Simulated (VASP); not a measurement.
# TiAu (Pm-3m) in VASP: a series of runs, part 2 of 3

VASP 6.6.1. The steps go on from the part before.

### Step 3. Electric field gradients, PBEsol (17.92 Å³/atom)

This run uses another cell than the first one, of 17.92 Å³/atom.

The input, INCAR:

```
PREC = Accurate
ENCUT = 520
EDIFF = 1E-8
ISMEAR = -1
SIGMA = 0.08
LREAL = False
LASPH = True
NELM = 100
ALGO = Normal
ISIF = 2
LWAVE = False
LCHARG = False
GGA = PS
LEFG = True
NBANDS = 18
```

The input, KPOINTS:

```
Automatic mesh
0
Gamma
  10 10 10
```

The input, POSCAR:

```
TiAu
1.0
    3.2968207000      0.0000000000      0.0000000000
    0.0000000000      3.2968207000      0.0000000000
    0.0000000000      0.0000000000      3.2968207000
Ti Au
1 1
Direct
    0.5000000000      0.5000000000      0.5000000000
    0.0000000000      0.0000000000      0.0000000000
```

Potentials or basis: VASP PAW PBE potentials, release 64 (Ti_sv, Au).

Run with:

```console
> cat potpaw_PBE.64/Ti_sv/POTCAR potpaw_PBE.64/Au/POTCAR > POTCAR
> mpirun -np 1 vasp_std > vasp.out
```

OUTCAR:

```text
PREC = Accurate
   ENCUT = 520
   EDIFF = 1E-8
   ISMEAR = -1
   LREAL = False
   LASPH = True
   NELM = 100
   ISIF = 2
   GGA = PS

 ion  position               nearest neighbor table
   1  0.500  0.500  0.500-   2 2.86   2 2.86   2 2.86   2 2.86   2 2.86   2 2.86   2 2.86   2 2.86

   2  0.000  0.000  0.000-   1 2.86   1 2.86   1 2.86   1 2.86   1 2.86   1 2.86   1 2.86   1 2.86

  LATTYP: Found a simple cubic cell.
 ALAT       =     3.2968207000

  Lattice vectors:

 A1 = (   3.2968207000,   0.0000000000,   0.0000000000)
 A2 = (   0.0000000000,   3.2968207000,   0.0000000000)
 A3 = (   0.0000000000,   0.0000000000,   3.2968207000)

Analysis of symmetry for initial positions (statically):
=====================================================================
 Subroutine PRICEL returns:
 Original cell was already a primitive cell.

[... 694 lines left out ...]
  energy-cutoff  :      520.00
  volume of cell :       35.83
      direct lattice vectors                 reciprocal lattice vectors
     3.296820700  0.000000000  0.000000000     0.303322531  0.000000000  0.000000000
     0.000000000  3.296820700  0.000000000     0.000000000  0.303322531  0.000000000
     0.000000000  0.000000000  3.296820700     0.000000000  0.000000000  0.303322531

 POSITION                                       TOTAL-FORCE (eV/Angst)
 -----------------------------------------------------------------------------------
      1.64841      1.64841      1.64841         0.000000      0.000000      0.000000
      0.00000      0.00000      0.00000         0.000000      0.000000      0.000000
 -----------------------------------------------------------------------------------
    total drift:                                0.000000      0.000000      0.000000

  FREE ENERGIE OF THE ION-ELECTRON SYSTEM (eV)
  ---------------------------------------------------
  free  energy   TOTEN  =       -12.8934416807 eV

  energy  without entropy=      -12.8179794590  energy(sigma->0) =      -12.85571057

 Electric field gradients (V/A^2)
---------------------------------------------------------------------
 ion       V_xx      V_yy      V_zz      V_xy      V_xz      V_yz
---------------------------------------------------------------------
   1      -0.000     0.000     0.000     0.000    -0.000    -0.000
   2      -0.000    -0.000     0.000     0.000     0.000     0.000
---------------------------------------------------------------------

 Electric field gradients after diagonalization (V/A^2)
 (convention: |V_zz| > |V_xx| > |V_yy|)
----------------------------------------------------------------------
 ion       V_xx      V_yy      V_zz     asymmetry (V_yy - V_xx)/ V_zz
----------------------------------------------------------------------
   1      -0.000     0.000     0.000       0.100
   2      -0.000    -0.000     0.000       0.201
----------------------------------------------------------------------

           NMR quadrupolar parameters

 Cq : quadrupolar parameter    Cq=e*Q*V_zz/h
 eta: asymmetry parameters     (V_yy - V_xx)/ V_zz
 Q  : nuclear electric quadrupole moment in mb (millibarn)
----------------------------------------------------------------------
 ion       Cq(MHz)       eta       Q (mb)
----------------------------------------------------------------------
   1       0.000       0.100       1.000
   2       0.000       0.201       1.000
----------------------------------------------------------------------
```

OSZICAR:

```text
N       E                     dE             d eps       ncg     rms          rms(c)
DAV:   1     0.204275357295E+03    0.20428E+03   -0.11894E+04  2040   0.141E+03
DAV:   2     0.417667015044E+00   -0.20386E+03   -0.19818E+03  2074   0.372E+02
DAV:   3    -0.145148438546E+02   -0.14933E+02   -0.14743E+02  3176   0.918E+01
DAV:   4    -0.150723850540E+02   -0.55754E+00   -0.55435E+00  2518   0.148E+01
DAV:   5    -0.150868365449E+02   -0.14451E-01   -0.14448E-01  2454   0.222E+00    0.110E+01
DAV:   6    -0.130894285335E+02    0.19974E+01   -0.79746E+00  2154   0.270E+01    0.369E+00
DAV:   7    -0.129712071181E+02    0.11822E+00   -0.16302E+00  2148   0.118E+01    0.344E+00
DAV:   8    -0.128983138631E+02    0.72893E-01   -0.30058E-01  2224   0.482E+00    0.155E+00
DAV:   9    -0.128938639322E+02    0.44499E-02   -0.27312E-02  2338   0.190E+00    0.173E-01
DAV:  10    -0.128934189451E+02    0.44499E-03   -0.32733E-03  2284   0.506E-01    0.696E-02
DAV:  11    -0.128934576939E+02   -0.38749E-04   -0.37675E-04  2334   0.162E-01    0.330E-02
DAV:  12    -0.128934413736E+02    0.16320E-04   -0.50292E-05  2398   0.826E-02    0.140E-02
DAV:  13    -0.128934422389E+02   -0.86524E-06   -0.64927E-06  2132   0.240E-02    0.805E-03
DAV:  14    -0.128934416720E+02    0.56681E-06   -0.23722E-06  2198   0.136E-02    0.107E-03
DAV:  15    -0.128934416968E+02   -0.24779E-07   -0.32259E-08  2212   0.177E-03    0.592E-04
DAV:  16    -0.128934416830E+02    0.13861E-07   -0.64472E-09  1222   0.875E-04    0.112E-04
DAV:  17    -0.128934416807E+02    0.22810E-08   -0.10159E-09  1110   0.303E-04
   1 F= -.12893442E+02 E0= -.12855711E+02  d E =-.754622E-01
```

It took 62 s on 1 thread of Intel Xeon Platinum 8259CL at 2.50GHz (Skylake/Cascade Lake), shared host; peak memory 0.18 GiB.

Results:

| Item | Value |
| --- | --- |
| Free energy | -12.8934 eV |
| Pressure | -9.7 GPa |
| Band gap on the k mesh | zero (an odd number of electrons rules out a gap without spin polarisation) |
| Largest electric field gradient by atom | zero within the noise of the run |

Levels at points of the mesh, in eV from the Fermi level:
```tsv
k point	band 8	band 9	band 10	band 11	band 12	band 13	band 14	band 15	band 16	band 17
(0.00, 0.00, 0.00)	-4.21	-4.21	-4.21	0.26	0.26	1.84	1.84	1.84	6.53	6.53
(0.50, 0.00, 0.00)	-4.58	-3.94	-3.74	-2.39	-0.70	0.26	0.26	1.37	2.45	12.48
(0.50, 0.50, 0.00)	-4.96	-3.25	-2.04	-0.28	-0.28	0.66	1.81	1.81	2.03	4.69
(0.50, 0.50, 0.50)	-3.21	-3.21	-1.78	-1.78	-1.78	2.08	2.08	2.14	7.27	7.27
```

Caveat: the pressure is far from zero, so the cell isn’t at rest at this level; the potentials were made for another functional, which shifts forces and pressure; spin-orbit coupling is left out, which moves the levels of the heavy elements.

### Step 4. Electric field gradients, PBEsol (18.26 Å³/atom)

This run uses another cell than the first one, of 18.26 Å³/atom.

The input, INCAR:

```
SYSTEM = TiAu
ALGO = Normal ; EDIFF = 1E-8
ENCUT = 520 ; GGA = PS
ISIF = 2 ; ISMEAR = -1
LASPH = .TRUE. ; LCHARG = .FALSE.
LEFG = .TRUE. ; LREAL = .FALSE.
LWAVE = .FALSE. ; NBANDS = 18
NELM = 60 ; PREC = Accurate
SIGMA = 0.08
```

The input, KPOINTS:

```
k-points
0
G
  10 10 10
  0 0 0
```

The input, POSCAR:

```
TiAu
1.0
    3.3178201242      0.0000000000      0.0000000000
    0.0000000000      3.3178201242      0.0000000000
    0.0000000000      0.0000000000      3.3178201242
Ti Au
1 1
Direct
    0.5000000000      0.5000000000      0.5000000000
    0.0000000000      0.0000000000      0.0000000000
```

Potentials or basis: VASP PAW PBE potentials, release 64 (Ti_sv, Au).

Run with:

```console
> cat potpaw_PBE.64/Ti_sv/POTCAR potpaw_PBE.64/Au/POTCAR > POTCAR
> mpirun -np 1 vasp_std > vasp.out
```

OUTCAR:

```text
SYSTEM = TiAu
   EDIFF = 1E-8
   ENCUT = 520
   GGA = PS
   ISIF = 2
   ISMEAR = -1
   LASPH = .TRUE.
   LREAL = .FALSE.
   NELM = 60
   PREC = Accurate

 ion  position               nearest neighbor table
   1  0.500  0.500  0.500-   2 2.87   2 2.87   2 2.87   2 2.87   2 2.87   2 2.87   2 2.87   2 2.87

   2  0.000  0.000  0.000-   1 2.87   1 2.87   1 2.87   1 2.87   1 2.87   1 2.87   1 2.87   1 2.87

  LATTYP: Found a simple cubic cell.
 ALAT       =     3.3178201242

  Lattice vectors:

 A1 = (   3.3178201242,   0.0000000000,   0.0000000000)
 A2 = (   0.0000000000,   3.3178201242,   0.0000000000)
 A3 = (   0.0000000000,   0.0000000000,   3.3178201242)

Analysis of symmetry for initial positions (statically):
=====================================================================
 Subroutine PRICEL returns:
 Original cell was already a primitive cell.

 Routine SETGRP: Setting up the symmetry group for a
 simple cubic supercell.

 Subroutine GETGRP returns: Found 48 space group operations
 (whereof 48 operations were pure point group operations)
 out of a pool of 48 trial point group operations.

The static configuration has the point symmetry O_h .

Analysis of symmetry for dynamics (positions and initial velocities):
=====================================================================
 Subroutine PRICEL returns:
 Original cell was already a primitive cell.

 Routine SETGRP: Setting up the symmetry group for a
 simple cubic supercell.

 Subroutine GETGRP returns: Found 48 space group operations
 (whereof 48 operations were pure point group operations)
 out of a pool of 48 trial point group operations.

The dynamic configuration has the point symmetry O_h .

 Subroutine INISYM returns: Found 48 space group operations
 (whereof 48 operations are pure point group operations),
 and found     1 'primitive' translations

----------------------------------------------------------------------------------------

                                     Primitive cell

  volume of cell :      36.5223

  direct lattice vectors                    reciprocal lattice vectors
     3.317820124  0.000000000  0.000000000     0.301402717  0.000000000  0.000000000
     0.000000000  3.317820124  0.000000000     0.000000000  0.301402717  0.000000000
     0.000000000  0.000000000  3.317820124     0.000000000  0.000000000  0.301402717

  length of vectors
     3.317820124  3.317820124  3.317820124     0.301402717  0.301402717  0.301402717

  position of ions in fractional coordinates (direct lattice)
     0.500000000  0.500000000  0.500000000
     0.000000000  0.000000000  0.000000000

  ion indices of the primitive-cell ions
   primitive index   ion index
                 1           1
                 2           2

----------------------------------------------------------------------------------------

 KPOINTS: k-points

Automatic generation of k-mesh.
 Grid dimensions read from file:
 generate k-points for:   10   10   10

[... 70 lines left out ...]
   ISYM   =      2    0-nonsym 1-usesym 2-fastsym
   POTIM  = 0.5000    time-step for ionic-motion
   TEBEG  =    0.0;   TEEND  =   0.0 temperature during run
   PSTRESS=    0.0 pullay stress
   NELECT =      23.0000    total number of electrons
   NUPDOWN=      -1.0000    fix difference up-down
   EMIN   =  10.00;   EMAX   =-10.00  energy-range for DOS
   EFERMI =   0.00;   METHOD = LEGACY
   ISMEAR =    -1;   SIGMA  =   0.08  broadening in eV -4-tet -1-fermi 0-gaus
   EFERMI_NEDOS =   21; number of points for ismear=-14 and -15
   IALGO  =     38    algorithm
   IMIX   =      4    mixing-type and parameters
     AMIX     =   0.40;   BMIX     =  1.00
     AMIX_MAG =   1.60;   BMIX_MAG =  1.00
  volume/ion in A,a.u.               =      18.26       123.23
  Fermi-wavevector in a.u.,A,eV,Ry     =   1.403238  2.651735 26.790910  1.969076
  Thomas-Fermi vector in A             =   2.525920
   LORBIT       =      0    0 simple, 1 ext, 2 COOP (PROOUT), +10 PAW based schemes
   GGA     = PS    functional components
   LHFCALC =     F    Hartree Fock is set to
   AEXX    =    0.0000 exact exchange contribution
   IVDW    =     0    specifies the selected vdW correction
   LEPSILON=     F    determine dielectric tensor
   LRPA    =     F    only Hartree local field effects (RPA)
 non-spin polarized calculation
  energy-cutoff  :      520.00
  volume of cell :       36.52
 maximum number of plane-waves:      1021
 NGX is ok and might be reduce to    28
   NGX = 13   NGY = 13   NGZ = 13

 number of electron      22.9999998 magnetization

 Free energy of the ion-electron system (eV)
  ---------------------------------------------------
  ext. energy  EPLUGINS =         0.00000000
  ---------------------------------------------------
  free energy    TOTEN  =       -12.84758540 eV

  energy without entropy =      -12.77043544  energy(sigma->0) =      -12.80901042

 E-fermi :   8.3896     XC(G=0): -11.9484

 val. band max:        8.3862439583   @ k =   0.3000   0.2000   0.0000
 cond. band min:       8.4080814395   @ k =   0.5000   0.2000   0.2000
 fundamental gap:      0.0218374812
 Fermi energy:         8.3896132566

 k-point     1 :       0.0000    0.0000    0.0000
  band No.  band energies     occupation
      1     -48.9625      2.00000
      2     -25.2370      2.00000
      3     -25.2370      2.00000
      4     -25.2370      2.00000
      5       0.1032      2.00000
      6       2.5722      2.00000
[... 481 lines left out ...]
      5       1.6661      2.00000
      6       3.0332      2.00000
[... 10 lines left out ...]
     17      16.4370      0.00000
     18      17.1185      0.00000

 [... further k-points ...]

------------------------ aborting loop because EDIFF is reached ----------------------------------------

  FORCE on cell =-STRESS in cart. coord.  units (eV):
  Direction    XX          YY          ZZ          XY          YZ          ZX
  --------------------------------------------------------------------------------------
  -------------------------------------------------------------------------------------
  Total       -2.6730433     -2.6730433     -2.6730433      0.0000000     -0.0000000      0.0000000
  in kB     -117.2622095   -117.2622095   -117.2622095      0.0000000     -0.0000000      0.0000000
  external PRESSURE =    -117.2622095 kB  Pullay stress =       0.0000000 kB

 VOLUME and BASIS-vectors are now :
 -----------------------------------------------------------------------------
  energy-cutoff  :      520.00
  volume of cell :       36.52
      direct lattice vectors                 reciprocal lattice vectors
     3.317820124  0.000000000  0.000000000     0.301402717  0.000000000  0.000000000
     0.000000000  3.317820124  0.000000000     0.000000000  0.301402717  0.000000000
     0.000000000  0.000000000  3.317820124     0.000000000  0.000000000  0.301402717

 POSITION                                       TOTAL-FORCE (eV/Angst)
 -----------------------------------------------------------------------------------
      1.65891      1.65891      1.65891         0.000000      0.000000      0.000000
      0.00000      0.00000      0.00000         0.000000      0.000000      0.000000
 -----------------------------------------------------------------------------------
    total drift:                                0.000000      0.000000      0.000000

  FREE ENERGIE OF THE ION-ELECTRON SYSTEM (eV)
  ---------------------------------------------------
  free  energy   TOTEN  =       -12.8475854016 eV

  energy  without entropy=      -12.7704354387  energy(sigma->0) =      -12.80901042

 Electric field gradients (V/A^2)
---------------------------------------------------------------------
 ion       V_xx      V_yy      V_zz      V_xy      V_xz      V_yz
---------------------------------------------------------------------
   1       0.000     0.000    -0.000     0.000    -0.000    -0.000
   2      -0.000    -0.000    -0.000    -0.000     0.000    -0.000
---------------------------------------------------------------------

 Electric field gradients after diagonalization (V/A^2)
 (convention: |V_zz| > |V_xx| > |V_yy|)
----------------------------------------------------------------------
 ion       V_xx      V_yy      V_zz     asymmetry (V_yy - V_xx)/ V_zz
----------------------------------------------------------------------
   1       0.000     0.000    -0.000       0.081
   2      -0.000    -0.000    -0.000      -0.131
----------------------------------------------------------------------

           NMR quadrupolar parameters

 Cq : quadrupolar parameter    Cq=e*Q*V_zz/h
 eta: asymmetry parameters     (V_yy - V_xx)/ V_zz
 Q  : nuclear electric quadrupole moment in mb (millibarn)
----------------------------------------------------------------------
 ion       Cq(MHz)       eta       Q (mb)
----------------------------------------------------------------------
   1      -0.000       0.081       1.000
   2      -0.000      -0.131       1.000
----------------------------------------------------------------------
```

It took 52 s on 1 thread of Intel Xeon Platinum 8259CL at 2.50GHz (Skylake/Cascade Lake), shared host; peak memory 0.18 GiB.

What came out:

```yaml
Free_energy: -12.8476 eV
Pressure: -11.7 GPa
Band_gap_on_the_k_mesh: zero (an odd number of electrons rules out a gap without spin polarisation)
Largest_electric_field_gradient_by_atom: zero within the noise of the run
```

Levels at points of the mesh, in eV from the Fermi level:
| k point | band 10 | band 11 | band 12 | band 13 | band 14 | band 15 |
| --- | --- | --- | --- | --- | --- | --- |
| (0.00, 0.00, 0.00) | -4.15 | 0.25 | 0.25 | 1.79 | 1.79 | 1.79 |
| (0.50, 0.00, 0.00) | -3.67 | -2.38 | -0.67 | 0.26 | 0.26 | 1.33 |
| (0.50, 0.50, 0.00) | -2.03 | -0.26 | -0.26 | 0.64 | 1.75 | 1.75 |
| (0.50, 0.50, 0.50) | -1.72 | -1.72 | -1.72 | 2.03 | 2.03 | 2.06 |

Caveat: the pressure is far from zero, so the cell isn’t at rest at this level; the potentials were made for another functional, which shifts forces and pressure; spin-orbit coupling is left out, which moves the levels of the heavy elements.

(Part 2 of 3 ends here.)
